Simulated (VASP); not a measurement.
# HoAl3: cell size and functional, part 2 of 2

How much does the relaxed cell of HoAl3 depend on the functional? The starting structure is a computed structure from the Materials Project. The first relaxation on each setting starts from this cell expanded by 3 % in volume.

VASP 6.6.1.

Results so far: PBEsol 18.57 Å³ an atom; LDA 18.12 Å³ an atom.

### Step 4. Relaxation with PBE

Level of this step: PBE, zero-moment start, 4f electrons in the core; plane waves and PAW (Ho_3, Al) (VASP).

PBE, the usual starting point, adds the gradient of the density.

Contents of INCAR:

```
SYSTEM = HoAl3
PREC = Accurate
ENCUT = 450
EDIFF = 1E-06
NELM = 100
ISMEAR = 1
SIGMA = 0.15
LREAL = .FALSE.
ALGO = Normal
GGA = PE
NBANDS = 17
ISPIN = 2
MAGMOM = 0 0 0 0
LASPH = .TRUE.
LMAXMIX = 6
LORBIT = 11
LWAVE = .FALSE.
LCHARG = .FALSE.
KPAR = 8
IBRION = 2
NSW = 50
ISIF = 3
EDIFFG = -0.006
```

Contents of POSCAR:

```
HoAl3
1.0
    4.2566515455      0.0000000000      0.0000000000
    0.0000000000      4.2566515455      0.0000000000
    0.0000000000      0.0000000000      4.2566515455
Ho Al
1 3
Direct
    0.0000000000      0.0000000000      0.0000000000
    0.5000000000      0.0000000000      0.5000000000
    0.5000000000      0.5000000000      0.0000000000
    0.0000000000      0.5000000000      0.5000000000
```

Contents of KPOINTS:

```
Automatic mesh
0
Gamma
8 8 8
0 0 0
```

The projector-augmented-wave data sets are Ho_3 and Al (PBE family, release 64).

Run with:

```sh
> mpirun -np 8 vasp_std
```

Log:

```text
[banner, memory and clock lines left out]
running    8 mpi-ranks, on    1 nodes
[...]
[... a notice as in an earlier step ...]

 LDA part: xc-table for (Slater+PW92), standard interpolation
 POSCAR, INCAR and KPOINTS ok, starting setup
[...]
entering main loop
       N       E                     dE             d eps       ncg     rms          rms(c)
DAV:   1     0.394716069876E+02    0.39472E+02   -0.69151E+03  2764   0.816E+02
DAV:   2    -0.153086565561E+02   -0.54780E+02   -0.50768E+02  3626   0.223E+02
DAV:   3    -0.175033651093E+02   -0.21947E+01   -0.21102E+01  3869   0.367E+01
DAV:   4    -0.175333688054E+02   -0.30004E-01   -0.29888E-01  3744   0.349E+00
[...]
DAV:   9    -0.174223779117E+02    0.22789E-04   -0.41269E-04  3856   0.140E-01    0.933E-02
DAV:  10    -0.174223771247E+02    0.78694E-06   -0.33090E-05  3096   0.357E-02    0.356E-02
DAV:  11    -0.174223766850E+02    0.43974E-06   -0.18797E-06  2789   0.134E-02
   1 F= -.17422377E+02 E0= -.17422019E+02  d E =-.174224E+02  mag=    -0.0000
[...]
DAV:   5    -0.174235938707E+02    0.30085E-04   -0.75849E-05  3467   0.461E-02    0.244E-02
DAV:   6    -0.174235949138E+02   -0.10431E-05   -0.43201E-06  2997   0.125E-02    0.952E-03
DAV:   7    -0.174235953665E+02   -0.45271E-06   -0.10032E-07  1358   0.483E-03
   2 F= -.17423595E+02 E0= -.17423182E+02  d E =-.121868E-02  mag=    -0.0000
 trial-energy change:   -0.001219  1 .order   -0.001231   -0.003679    0.001216
 step:   0.7486(harm=  0.7516)  dis= 0.00000  next Energy=   -17.423748 (dE=-0.137E-02)
[...]
N       E                     dE             d eps       ncg     rms          rms(c)
DAV:   1    -0.174240143711E+02   -0.41946E-03   -0.55465E-03  3747   0.554E-01    0.136E-01
DAV:   2    -0.174238211794E+02    0.19319E-03   -0.42083E-04  3769   0.220E-01    0.666E-02
DAV:   3    -0.174237550091E+02    0.66170E-04   -0.18840E-04  3979   0.148E-01    0.459E-02
DAV:   4    -0.174237518775E+02    0.31317E-05   -0.46992E-06  2777   0.137E-02    0.342E-02
DAV:   5    -0.174237487005E+02    0.31770E-05   -0.47494E-06  3419   0.113E-02    0.614E-03
DAV:   6    -0.174237484653E+02    0.23521E-06   -0.21321E-07  1256   0.341E-03
   3 F= -.17423748E+02 E0= -.17423350E+02  d E =-.137178E-02  mag=     0.0000
[...]
reached required accuracy - stopping structural energy minimisation
```

Run time: 54 s. Hardware: 8 MPI ranks of Intel Xeon Platinum 8259CL at 2.50GHz (Skylake/Cascade Lake), shared host; peak memory 2 GiB; 5.7 min of CPU time.

Parts of OUTCAR (step 4):

```text
  Total        0.0004633      0.0004633      0.0004633     -0.0000000     -0.0000000     -0.0000000
  in kB        0.0097073      0.0097073      0.0097073     -0.0000000     -0.0000000     -0.0000000
  external PRESSURE =       0.0097073 kB  Pullay stress =       0.0000000 kB

 POSITION                                       TOTAL-FORCE (eV/Angst)
 -----------------------------------------------------------------------------------
      0.00000      0.00000      0.00000         0.000000      0.000000      0.000000
      2.12220     -0.00000      2.12220         0.000000     -0.000000      0.000000
      2.12220      2.12220     -0.00000         0.000000     -0.000000      0.000000
      0.00000      2.12220      2.12220        -0.000000     -0.000000      0.000000
 -----------------------------------------------------------------------------------
    total drift:                                0.000000     -0.000000      0.000000

  FREE ENERGIE OF THE ION-ELECTRON SYSTEM (eV)
  ---------------------------------------------------
  free  energy   TOTEN  =       -17.4237484653 eV

  energy  without entropy=      -17.4225519243  energy(sigma->0) =      -17.42334962

 magnetization (x)
# of ion       s       p       d       tot
------------------------------------------
    1       -0.000  -0.000   0.000  -0.000
    2       -0.000  -0.000   0.000  -0.000
    3       -0.000  -0.000   0.000  -0.000
    4       -0.000  -0.000   0.000  -0.000
--------------------------------------------------
tot         -0.000  -0.000   0.000  -0.000

[... 2 parts as in an earlier step ...]

[... 2 further parts left out ...]
[key lines of the parts left out:]
E-fermi :   6.3130
```

With PBE the relaxed cell holds 19.116 Å³ an atom, +2.11 % against the starting cell, with a = 4.244 Å. That is +2.96 % from PBEsol.

### Step 5. Relaxation with PBEsol + D3(BJ)

D3 with Becke-Johnson damping keeps a finite attraction at short range. This run starts from the cell of an earlier relaxation, which isn't shown; the restart sets up the plane waves anew.

INCAR: that of step 4 with these lines changed.

```diff
@@ -9,3 +9,4 @@
 ALGO = Normal
-GGA = PE
+GGA = PS
+IVDW = 12
 NBANDS = 17
```

Contents of POSCAR:

```
HoAl3
1.0
    4.1501500759      0.0000000000      0.0000000000
    0.0000000000      4.1501500759      0.0000000000
    0.0000000000      0.0000000000      4.1501500759
Ho Al
1 3
Direct
    0.0000000000      0.0000000000      0.0000000000
    0.5000000000      0.0000000000      0.5000000000
    0.5000000000      0.5000000000      0.0000000000
    0.0000000000      0.5000000000      0.5000000000
```

KPOINTS is that of step 4.

Run with:

```sh
> mpirun -np 8 vasp_std
```

Log:

```text
[banner, memory and clock lines left out]
running    8 mpi-ranks, on    1 nodes
[...]
[... a notice as in an earlier step ...]

 [... a notice as in an earlier step ...]

 LDA part: xc-table for (Slater+PW92), standard interpolation
 POSCAR, INCAR and KPOINTS ok, starting setup
[...]
entering main loop
       N       E                     dE             d eps       ncg     rms          rms(c)
DAV:   1     0.404728163576E+02    0.40473E+02   -0.67701E+03  2756   0.816E+02
DAV:   2    -0.167963952047E+02   -0.57269E+02   -0.53256E+02  3588   0.228E+02
DAV:   3    -0.191111918636E+02   -0.23148E+01   -0.22536E+01  3893   0.389E+01
DAV:   4    -0.191410923127E+02   -0.29900E-01   -0.29633E-01  3648   0.344E+00
[...]
DAV:   9    -0.189574819969E+02    0.33886E-05   -0.45608E-04  2976   0.130E-01    0.124E-01
DAV:  10    -0.189574725424E+02    0.94545E-05   -0.47858E-05  3968   0.642E-02    0.439E-02
DAV:  11    -0.189574724794E+02    0.63050E-07   -0.11020E-06  2186   0.732E-03
   1 F= -.20479894E+02 E0= -.20479241E+02  d E =-.204799E+02  mag=    -0.0000
[...]
reached required accuracy - stopping structural energy minimisation
```

Wall time 23 s (8 MPI ranks); peak memory 1.9 GiB; 2.4 min of CPU time.

From OUTCAR (step 5):

```text
 Edisp (eV)   -1.52242

  Total       0.00183     0.00183     0.00183     0.00000     0.00000    -0.00000
  in kB       0.04094     0.04094     0.04094     0.00000     0.00000    -0.00000
  external pressure =        0.04 kB  Pullay stress =        0.00 kB

 POSITION                                       TOTAL-FORCE (eV/Angst)
 -----------------------------------------------------------------------------------
      0.00000      0.00000      0.00000         0.000000      0.000000      0.000000
      2.07508      0.00000      2.07508         0.000000      0.000000      0.000000
      2.07508      2.07508      0.00000         0.000000      0.000000      0.000000
      0.00000      2.07508      2.07508         0.000000      0.000000      0.000000
 -----------------------------------------------------------------------------------
    total drift:                               -0.000000     -0.000000      0.000000

  FREE ENERGIE OF THE ION-ELECTRON SYSTEM (eV)
  ---------------------------------------------------
  free  energy   TOTEN  =       -20.4798936485 eV

  energy  without entropy=      -20.4779345630  energy(sigma->0) =      -20.47924062

 magnetization (x)
# of ion       s       p       d       tot
------------------------------------------
    1        0.000  -0.000   0.000   0.000
    2       -0.000  -0.000   0.000  -0.000
    3       -0.000  -0.000   0.000  -0.000
    4       -0.000  -0.000   0.000  -0.000
--------------------------------------------------
tot          0.000  -0.000   0.000   0.000

[... 2 parts as in an earlier step ...]

[... 2 further parts left out ...]
[key lines of the parts left out:]
E-fermi :   6.7613
```

With PBEsol + D3(BJ) the relaxed cell holds 17.870 Å³ an atom, -4.54 % against the starting cell, with a = 4.150 Å. That is -3.75 % from PBEsol.

### Step 6. Relaxation with r2SCAN

r2SCAN adds the kinetic-energy density, costs more than a GGA and is run with LASPH. This run starts from the cell of an earlier relaxation, which isn't shown; the restart sets up the plane waves anew.

INCAR: that of step 5 with these lines changed.

```diff
@@ -9,4 +9,4 @@
 ALGO = Normal
-GGA = PS
-IVDW = 12
+METAGGA = R2SCAN
+LASPH = .TRUE.
 NBANDS = 17
@@ -14,3 +14,2 @@
 MAGMOM = 0 0 0 0
-LASPH = .TRUE.
 LMAXMIX = 6
```

Contents of POSCAR:

```
HoAl3
1.0
    4.2189164020      0.0000000000      0.0000000000
    0.0000000000      4.2189164020      0.0000000000
    0.0000000000      0.0000000000      4.2189164020
Ho Al
1 3
Direct
    0.0000000000      0.0000000000      0.0000000000
    0.5000000000      0.0000000000      0.5000000000
    0.5000000000      0.5000000000      0.0000000000
    0.0000000000      0.5000000000      0.5000000000
```

KPOINTS is that of step 5.

Run with:

```sh
> mpirun -np 8 vasp_std
```

Log:

```text
[banner, memory and clock lines left out]
running    8 mpi-ranks, on    1 nodes
[...]
[... a notice as in an earlier step ...]

 [... a notice as in an earlier step ...]

 LDA part: xc-table for (None), standard interpolation
 POSCAR, INCAR and KPOINTS ok, starting setup
[...]
entering main loop
       N       E                     dE             d eps       ncg     rms          rms(c)
DAV:   1     0.702458476301E+01    0.70246E+01   -0.68752E+03  2572   0.848E+02
DAV:   2    -0.541387502657E+02   -0.61163E+02   -0.56929E+02  3572   0.236E+02
DAV:   3    -0.566773963014E+02   -0.25386E+01   -0.24666E+01  3813   0.387E+01
DAV:   4    -0.567138095655E+02   -0.36413E-01   -0.36306E-01  3704   0.397E+00
[...]
DAV:  13    -0.548966981817E+02   -0.11890E-04   -0.19243E-05  2528   0.204E-02    0.612E-03
DAV:  14    -0.548966971317E+02    0.10500E-05   -0.11023E-06  2786   0.574E-03    0.450E-03
DAV:  15    -0.548966976495E+02   -0.51777E-06   -0.17714E-07  1399   0.282E-03
   1 F= -.54896698E+02 E0= -.54896024E+02  d E =-.548967E+02  mag=    -0.0000
[...]
reached required accuracy - stopping structural energy minimisation
```

The job ended after 84 s (8 MPI ranks; peak memory 1.9 GiB; 8.8 min of CPU time).

Parts of OUTCAR (step 6):

```text
  Total       -0.0078484     -0.0078484     -0.0078484      0.0000000      0.0000000      0.0000000
  in kB       -0.1674515     -0.1674515     -0.1674515      0.0000000      0.0000000      0.0000000
  external PRESSURE =      -0.1674515 kB  Pullay stress =       0.0000000 kB

 POSITION                                       TOTAL-FORCE (eV/Angst)
 -----------------------------------------------------------------------------------
      0.00000      0.00000      0.00000         0.000000      0.000000      0.000000
      2.10946      0.00000      2.10946         0.000000      0.000000      0.000000
      2.10946      2.10946      0.00000         0.000000      0.000000      0.000000
      0.00000      2.10946      2.10946         0.000000      0.000000      0.000000
 -----------------------------------------------------------------------------------
    total drift:                                0.000000     -0.000000      0.000000

  FREE ENERGIE OF THE ION-ELECTRON SYSTEM (eV)
  ---------------------------------------------------
  free  energy   TOTEN  =       -54.8966976495 eV

  energy  without entropy=      -54.8946774745  energy(sigma->0) =      -54.89602426

 magnetization (x)
# of ion       s       p       d       tot
------------------------------------------
    1       -0.000  -0.000  -0.000  -0.000
    2        0.000  -0.000   0.000   0.000
    3        0.000  -0.000   0.000   0.000
    4        0.000  -0.000   0.000   0.000
--------------------------------------------------
tot          0.000  -0.000  -0.000  -0.000

[... 2 parts as in an earlier step ...]

[... 2 further parts left out ...]
[key lines of the parts left out:]
E-fermi :   6.4619
```

With r2SCAN the relaxed cell holds 18.773 Å³ an atom, +0.28 % against the starting cell, with a = 4.219 Å. That is +1.11 % from PBEsol.

### Step 7. Relaxation with r2SCAN + rVV10

rVV10 adds a nonlocal correlation energy for dispersion. This run starts from the cell of an earlier relaxation, which isn't shown; the restart sets up the plane waves anew.

INCAR: that of step 6 with these lines changed.

```diff
@@ -10,2 +10,6 @@
 METAGGA = R2SCAN
+LUSE_VDW = .TRUE.
+IVDW_NL = 2
+BPARAM = 11.95
+CPARAM = 0.0093
 LASPH = .TRUE.
```

Contents of POSCAR:

```
HoAl3
1.0
    4.2105709166      0.0000000000      0.0000000000
    0.0000000000      4.2105709166      0.0000000000
    0.0000000000      0.0000000000      4.2105709166
Ho Al
1 3
Direct
    0.0000000000      0.0000000000      0.0000000000
    0.5000000000      0.0000000000      0.5000000000
    0.5000000000      0.5000000000      0.0000000000
    0.0000000000      0.5000000000      0.5000000000
```

KPOINTS is that of step 6.

Run with:

```sh
> mpirun -np 8 vasp_std
```

Log:

```text
[banner, memory and clock lines left out]
running    8 mpi-ranks, on    1 nodes
[...]
[... a notice as in an earlier step ...]

|                                                                             |
|               ----> ADVICE to this user running VASP <----                  |
|                                                                             |
|     You have switched on vdW-DFT.                                           |
|     This routine was written and supplied by Jiri Klimes. We recommend      |
|     that you carefully read and cite the following publications:            |
|       J. Klimes, D.R. Bowler, A. Michelides                                 |
|          J. Phys.: Cond Matt. 22 022201 (2010)                              |
|       J. Klimes, D.R. Bowler, A. Michelides                                 |
|          Phys. Rev. B. 83, 195131 (2011)                                    |
|     and references therein.                                                 |
[...]
Total rVV10 correction in eV:      0.4182572    27.4275840
Total rVV10 correction in eV:      0.4182572    27.4275840
Total rVV10 correction in eV:      0.4182572    27.4275840
DAV:  14    -0.544777408373E+02    0.22501E-06   -0.36613E-07  2197   0.398E-03
Total rVV10 correction in eV:      0.4182583    27.4275840
Total rVV10 correction in eV:      0.4182583    27.4275840
Total rVV10 correction in eV:      0.4182583    27.4275840
Total rVV10 correction in eV:      0.4182583    27.4275840
Total rVV10 correction in eV:      0.4182583    27.4275840
Total rVV10 correction in eV:      0.4182583    27.4275840
Total rVV10 correction in eV:      0.4182583    27.4275840
Total rVV10 correction in eV:      0.4182583    27.4275840
Total rVV10 correction in eV:      0.4182577    27.4275840
Total rVV10 correction in eV:      0.4182577    27.4275840
Total rVV10 correction in eV:      0.4182577    27.4275840
Total rVV10 correction in eV:      0.4182577    27.4275840
Total rVV10 correction in eV:      0.4182577    27.4275840
Total rVV10 correction in eV:      0.4182577    27.4275840
Total rVV10 correction in eV:      0.4182577    27.4275840
Total rVV10 correction in eV:      0.4182577    27.4275840
   1 F= -.54477741E+02 E0= -.54477103E+02  d E =-.544777E+02  mag=    -0.0000
[...]
reached required accuracy - stopping structural energy minimisation
```

Elapsed: 2.4 min, on 8 MPI ranks; peak memory 2.8 GiB; 15 min of CPU time.

Parts of OUTCAR (step 7):

```text
  Total        0.0175233      0.0175233      0.0175233     -0.0000000      0.0000000      0.0000000
  in kB        0.3761008      0.3761008      0.3761008     -0.0000000      0.0000000      0.0000000
  external PRESSURE =       0.3761008 kB  Pullay stress =       0.0000000 kB

 POSITION                                       TOTAL-FORCE (eV/Angst)
 -----------------------------------------------------------------------------------
      0.00000      0.00000      0.00000         0.000000      0.000000      0.000000
      2.10529      0.00000      2.10529         0.000000      0.000000      0.000000
      2.10529      2.10529      0.00000         0.000000      0.000000      0.000000
      0.00000      2.10529      2.10529         0.000000      0.000000      0.000000
 -----------------------------------------------------------------------------------
    total drift:                               -0.000000     -0.000000      0.000000

  FREE ENERGIE OF THE ION-ELECTRON SYSTEM (eV)
  ---------------------------------------------------
  free  energy   TOTEN  =       -54.4777408373 eV

  energy  without entropy=      -54.4758271527  energy(sigma->0) =      -54.47710294

 magnetization (x)
# of ion       s       p       d       tot
------------------------------------------
    1        0.000   0.000   0.000   0.000
    2        0.000   0.000   0.000   0.000
    3        0.000   0.000   0.000   0.000
    4        0.000   0.000   0.000   0.000
--------------------------------------------------
tot          0.000   0.000   0.000   0.000

[... 2 parts as in an earlier step ...]

[... 2 further parts left out ...]
[key lines of the parts left out:]
E-fermi :   6.4979
```

With r2SCAN + rVV10 the relaxed cell holds 18.662 Å³ an atom, -0.31 % against the starting cell, with a = 4.211 Å. That is +0.52 % from PBEsol.

### Step 8. The runs compared

```tsv
level	volume (Å³/atom)	against the starting cell (%)	a (Å)	pressure left (GPa)	core minutes
PBEsol	18.566	-0.82	4.2034	0.0	9.87
LDA	18.117	-3.22	4.1691	0.0	8.96
PBE	19.116	2.11	4.2444	0.0	7.2
PBEsol + D3(BJ)	17.87	-4.54	4.1502	0.0	10.9
r2SCAN	18.773	0.28	4.2189	-0.02	40.0
r2SCAN + rVV10	18.662	-0.31	4.2106	0.04	70.1
```

Core minutes are wall time times ranks, summed over the relaxations behind a row (those for a bulk modulus apart), on shared hosts.

### Step 9. What came out

| Item | Value |
| --- | --- |
| volume, PBEsol | 18.57 Å³/atom |
| volume, LDA | 18.12 Å³/atom |
| volume, PBE | 19.12 Å³/atom |
| volume, PBEsol + D3(BJ) | 17.87 Å³/atom |
| volume, r2SCAN | 18.77 Å³/atom |
| volume, r2SCAN + rVV10 | 18.66 Å³/atom |

**Reading.** Across 6 levels the volume of HoAl3 spans 7.0 %, from 17.87 Å³ an atom (PBEsol + D3(BJ)) to 19.12 Å³ (PBE). Adding D3(BJ) to PBEsol changes the volume by -3.7 %. Adding rVV10 to r2SCAN changes the volume by -0.6 %. All runs keep the symmetry of the start, so they can't find a distortion of lower symmetry. Further runs on this material are not shown.

[Lines on the potential files, build, host, timing and source positions are cut from VASP's logs without a mark.]

[Logs are printed without paths, hosts, clocks, repeated set-up lines and the standing remarks that a program may print on its own settings, such as how far it seeks lower states.]

[Hosts, paths, dates, database ids (printed as entryN), source tags and the programs' standing remarks are cut or masked in the printed files.]
